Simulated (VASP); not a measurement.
# TiPd (Pm-3m) in VASP: vibrations by perturbation theory with PBEsol

Aim: the vibrations by perturbation theory of TiPd with PBEsol.

Everything below comes from runs of VASP 6.6.1. Logs are shortened: lines on timing, memory, paths and dates and some standing lists are left out, and cuts for length are marked.

### Step 1. The cell of the first run

Symmetry: Pm-3m, No. 221, cubic system. Conventional cell: a = 3.163 Å, b = 3.163 Å, c = 3.163 Å, α = 90.00°, β = 90.00°, γ = 90.00°. Ti (site symmetry m-3m) has 8 Pd at 2.74 Å and 6 Ti at 3.16 Å within 3.6 Å. Within 3.6 Å of Pd (site symmetry m-3m) lie 8 Ti at 2.74 Å and 6 Pd at 3.16 Å.

### Step 2. Vibrations by perturbation theory, PBEsol (phonons at volume x 1.03)

Contents of INCAR:

```
SYSTEM = TiPd
PREC = Accurate
ENCUT = 520
EDIFF = 1E-8
ISMEAR = 1
SIGMA = 0.2
LREAL = .False.
LASPH = .True.
NELM = 60
ALGO = Fast
ISIF = 2
LWAVE = .False.
LCHARG = .False.
GGA = PS
NBANDS = 18
IBRION = 8
NSW = 1
```

Contents of KPOINTS:

```
Automatic mesh
0
Gamma
  16 16 16
  0 0 0
```

Contents of POSCAR:

```
TiPd
1.0
    3.1629371315      0.0000000000      0.0000000000
    0.0000000000      3.1629371315      0.0000000000
    0.0000000000      0.0000000000      3.1629371315
Ti Pd
1 1
Direct
    0.5000000000      0.5000000000      0.5000000000
    0.0000000000      0.0000000000      0.0000000000
```

Potentials or basis: VASP PAW PBE potentials, release 64 (Ti_sv, Pd).

Run with:

```sh
$ cat potpaw_PBE.64/Ti_sv/POTCAR potpaw_PBE.64/Pd/POTCAR > POTCAR
$ mpirun -np 1 vasp_std > vasp.out
```

OUTCAR:

```text
SYSTEM = TiPd
   PREC = Accurate
   ENCUT = 520
   EDIFF = 1E-8
   ISMEAR = 1
   LREAL = .False.
   LASPH = .True.
   NELM = 60
   ISIF = 2
   GGA = PS
   IBRION = 8
   NSW = 1

 ion  position               nearest neighbor table
   1  0.500  0.500  0.500-   2 2.74   2 2.74   2 2.74   2 2.74   2 2.74   2 2.74   2 2.74   2 2.74

   2  0.000  0.000  0.000-   1 2.74   1 2.74   1 2.74   1 2.74   1 2.74   1 2.74   1 2.74   1 2.74

  LATTYP: Found a simple cubic cell.
 ALAT       =     3.1629371315

  Lattice vectors:

 A1 = (   3.1629371315,   0.0000000000,   0.0000000000)
 A2 = (   0.0000000000,   3.1629371315,   0.0000000000)
 A3 = (   0.0000000000,   0.0000000000,   3.1629371315)

Analysis of symmetry for initial positions (statically):
=====================================================================
 Subroutine PRICEL returns:
 Original cell was already a primitive cell.

 Routine SETGRP: Setting up the symmetry group for a
 simple cubic supercell.

 Subroutine GETGRP returns: Found 48 space group operations
 (whereof 48 operations were pure point group operations)
 out of a pool of 48 trial point group operations.

The static configuration has the point symmetry O_h .

Analysis of symmetry for dynamics (positions and initial velocities):
=====================================================================
 Subroutine PRICEL returns:
 Original cell was already a primitive cell.

 Routine SETGRP: Setting up the symmetry group for a
 simple cubic supercell.

 Subroutine GETGRP returns: Found 48 space group operations
 (whereof 48 operations were pure point group operations)
 out of a pool of 48 trial point group operations.

The dynamic configuration has the point symmetry O_h .

 Subroutine INISYM returns: Found 48 space group operations
 (whereof 48 operations are pure point group operations),
 and found     1 'primitive' translations

----------------------------------------------------------------------------------------

                                     Primitive cell

  volume of cell :      31.6426

  direct lattice vectors                    reciprocal lattice vectors
     3.162937132  0.000000000  0.000000000     0.316161833  0.000000000  0.000000000
     0.000000000  3.162937132  0.000000000     0.000000000  0.316161833  0.000000000
     0.000000000  0.000000000  3.162937132     0.000000000  0.000000000  0.316161833

  length of vectors
     3.162937132  3.162937132  3.162937132     0.316161833  0.316161833  0.316161833

  position of ions in fractional coordinates (direct lattice)
     0.500000000  0.500000000  0.500000000
     0.000000000  0.000000000  0.000000000

  ion indices of the primitive-cell ions
   primitive index   ion index
                 1           1
                 2           2

----------------------------------------------------------------------------------------

 KPOINTS: Automatic mesh

Automatic generation of k-mesh.
 Grid dimensions read from file:
 generate k-points for:   16   16   16

 Generating k-lattice:

  Cartesian coordinates                     Fractional coordinates (reciprocal lattice)
     0.019760115  0.000000000  0.000000000     0.062500000  0.000000000  0.000000000
     0.000000000  0.019760115  0.000000000     0.000000000  0.062500000  0.000000000
     0.000000000  0.000000000  0.019760115     0.000000000  0.000000000  0.062500000

[... 71 lines left out ...]
   ISMEAR =     1;   SIGMA  =   0.20  broadening in eV -4-tet -1-fermi 0-gaus
   EFERMI_NEDOS =   21; number of points for ismear=-14 and -15
   IALGO  =     68    algorithm
   IMIX   =      4    mixing-type and parameters
     AMIX     =   0.40;   BMIX     =  1.00
     AMIX_MAG =   1.60;   BMIX_MAG =  1.00
  volume/ion in A,a.u.               =      15.82       106.77
  Fermi-wavevector in a.u.,A,eV,Ry     =   1.450302  2.740674 28.618173  2.103376
  Thomas-Fermi vector in A             =   2.567930
   LORBIT       =      0    0 simple, 1 ext, 2 COOP (PROOUT), +10 PAW based schemes
   GGA     = PS    functional components
   LHFCALC =     F    Hartree Fock is set to
   AEXX    =    0.0000 exact exchange contribution
   IVDW    =     0    specifies the selected vdW correction
   LEPSILON=     F    determine dielectric tensor
   LRPA    =     F    only Hartree local field effects (RPA)
 non-spin polarized calculation
 RMM-DIIS sequential band-by-band and
 Methfessel and Paxton  Order N= 1 SIGMA  =   0.20
  energy-cutoff  :      520.00
  volume of cell :       31.64
 maximum number of plane-waves:       876
 NGX is ok and might be reduce to    24
   NGX = 11   NGY = 11   NGZ = 11

--------------------------------------- Ionic step        1  -------------------------------------------

 number of electron      21.9999997 magnetization

 Free energy of the ion-electron system (eV)
  ---------------------------------------------------
  ext. energy  EPLUGINS =         0.00000000
  ---------------------------------------------------
  free energy    TOTEN  =       -15.24044192 eV

  energy without entropy =      -15.23949486  energy(sigma->0) =      -15.24012623

 E-fermi :   9.7158     XC(G=0): -12.5352

 val. band max:        9.7075318470   @ k =   0.3125   0.1875   0.0000
 cond. band min:       9.7210634180   @ k =   0.3750   0.0625   0.0000
 fundamental gap:      0.0135315710
 Fermi energy:         9.7158082524

 k-point     1 :       0.0000    0.0000    0.0000
  band No.  band energies     occupation
      1     -47.5904      2.00000
      2     -23.8374      2.00000
      3     -23.8374      2.00000
      4     -23.8374      2.00000
      5       2.3061      2.00000
      6       4.5182      2.00000
[... 481 lines left out ...]
      5       4.8981      2.00000
      6       5.5354      2.00000
[... 10 lines left out ...]
     17      21.8251      0.00000
     18      22.8436      0.00000

 [... further k-points ...]
[... 5 lines left out ...]
  --------------------------------------------------------------------------------------
  -------------------------------------------------------------------------------------
  Total       -0.9461506     -0.9461506     -0.9461506      0.0000000      0.0000000      0.0000000
  in kB      -47.9070242    -47.9070242    -47.9070242      0.0000000      0.0000000      0.0000000
  external PRESSURE =     -47.9070242 kB  Pullay stress =       0.0000000 kB

 VOLUME and BASIS-vectors are now :
 -----------------------------------------------------------------------------
  energy-cutoff  :      520.00
  volume of cell :       31.64
      direct lattice vectors                 reciprocal lattice vectors
     3.162937132  0.000000000  0.000000000     0.316161833  0.000000000  0.000000000
     0.000000000  3.162937132  0.000000000     0.000000000  0.316161833  0.000000000
     0.000000000  0.000000000  3.162937132     0.000000000  0.000000000  0.316161833

 POSITION                                       TOTAL-FORCE (eV/Angst)
 -----------------------------------------------------------------------------------
      1.58147      1.58147      1.58147         0.000000      0.000000      0.000000
      0.00000      0.00000      0.00000         0.000000      0.000000      0.000000
 -----------------------------------------------------------------------------------
    total drift:                                0.000000      0.000000     -0.000000

  FREE ENERGIE OF THE ION-ELECTRON SYSTEM (eV)
  ---------------------------------------------------
  free  energy   TOTEN  =       -15.2404419193 eV

  energy  without entropy=      -15.2394948615  energy(sigma->0) =      -15.24012623

[... ionic steps 2 to 3 ...]

--------------------------------------- Ionic step        4  -------------------------------------------

------------------------ aborting loop because EDIFF is reached ----------------------------------------

[... ionic steps 5 to 6 ...]

--------------------------------------- Ionic step        7  -------------------------------------------

 Free energy of the ion-electron system (eV)
  ---------------------------------------------------
  ---------------------------------------------------
  free energy    TOTEN  =        -0.25248748 eV

  energy without entropy =       -0.25248747

------------------------ aborting loop because EDIFF is reached ----------------------------------------

 INTERNAL STRAIN TENSOR  FOR ION    2  DIRECTION 1   (eV/Angst):
 -----------------------------------------------------------------------------
     0.05083  0.00000 -0.00000
     0.00000 -0.01711  0.00000
    -0.00000  0.00000 -0.01711

 INTERNAL STRAIN TENSOR FOR ION    2 for displacements in x,y,z  (eV/Angst):
          X           Y           Z          XY          YZ          ZX
  --------------------------------------------------------------------------------
  x     0.00000     0.00000     0.00000     0.00000     0.00000     0.00000
  y     0.00000     0.00000     0.00000     0.00000     0.00000     0.00000
  z     0.00000     0.00000     0.00000     0.00000     0.00000     0.00000

 SECOND DERIVATIVES (NOT SYMMETRIZED)
 ------------------------------------
               1X          1Y          1Z          2X          2Y          2Z
  1X    -3.129385   -0.000000    0.000000    3.129385    0.000000   -0.000000
  1Y     0.000000   -3.129385   -0.000000   -0.000000    3.129385    0.000000
  1Z    -0.000000    0.000000   -3.129385    0.000000   -0.000000    3.129385
  2X     3.117673   -0.000000   -0.000000   -3.117673    0.000000    0.000000
  2Y    -0.000000    3.117673   -0.000000    0.000000   -3.117673    0.000000
  2Z    -0.000000   -0.000000    3.117673    0.000000    0.000000   -3.117673

 Eigenvectors and eigenvalues of the dynamical matrix
 ----------------------------------------------------

   1 f  =    4.809748 THz    30.220538 2PiTHz  160.435926 cm-1    19.891511 meV
             X         Y         Z           dx          dy          dz
      1.581469  1.581469  1.581469     0.830961   -0.000000    0.000000
      0.000000  0.000000  0.000000    -0.556330    0.000000    0.000000
[... 21 lines left out ...]
   6 f/i=    0.004169 THz     0.026192 2PiTHz    0.139048 cm-1     0.017240 meV
             X         Y         Z           dx          dy          dz
      1.581469  1.581469  1.581469     0.000000    0.000000   -0.556330
      0.000000  0.000000  0.000000    -0.000000    0.000000   -0.830961

--------------------------------------------------------------------------------------------------------

 ELASTIC MODULI CONTR FROM IONIC RELAXATION (kBar)
 Direction    XX          YY          ZZ          XY          YZ          ZX
 --------------------------------------------------------------------------------
 XX           0.0000      0.0000      0.0000      0.0000      0.0000      0.0000
 YY           0.0000      0.0000      0.0000      0.0000      0.0000      0.0000
 ZZ           0.0000      0.0000      0.0000      0.0000      0.0000      0.0000
 XY           0.0000      0.0000      0.0000      0.0000      0.0000      0.0000
 YZ           0.0000      0.0000      0.0000      0.0000      0.0000      0.0000
 ZX           0.0000      0.0000      0.0000      0.0000      0.0000      0.0000
 --------------------------------------------------------------------------------
```

It took 29 min on 1 thread of AMD EPYC 7R43 (Zen 3), shared host; peak memory 0.52 GiB.

What came out:

| Item | Value |
| --- | --- |
| Highest phonon frequency at Γ, LO-TO splitting left out | 160 cm⁻¹ |

Phonon frequencies in cm⁻¹ (negative: imaginary):
| q point | frequencies |
| --- | --- |
| (0.000, 0.000, 0.000) | 0 0 0 160 160 160 |

Caveat: the cell differs from its parent crystal (phonons at volume x 1.03); the cell wasn't relaxed at this level first, which shifts response properties; the PAW data sets were made with another functional, which shifts forces and pressure a little.
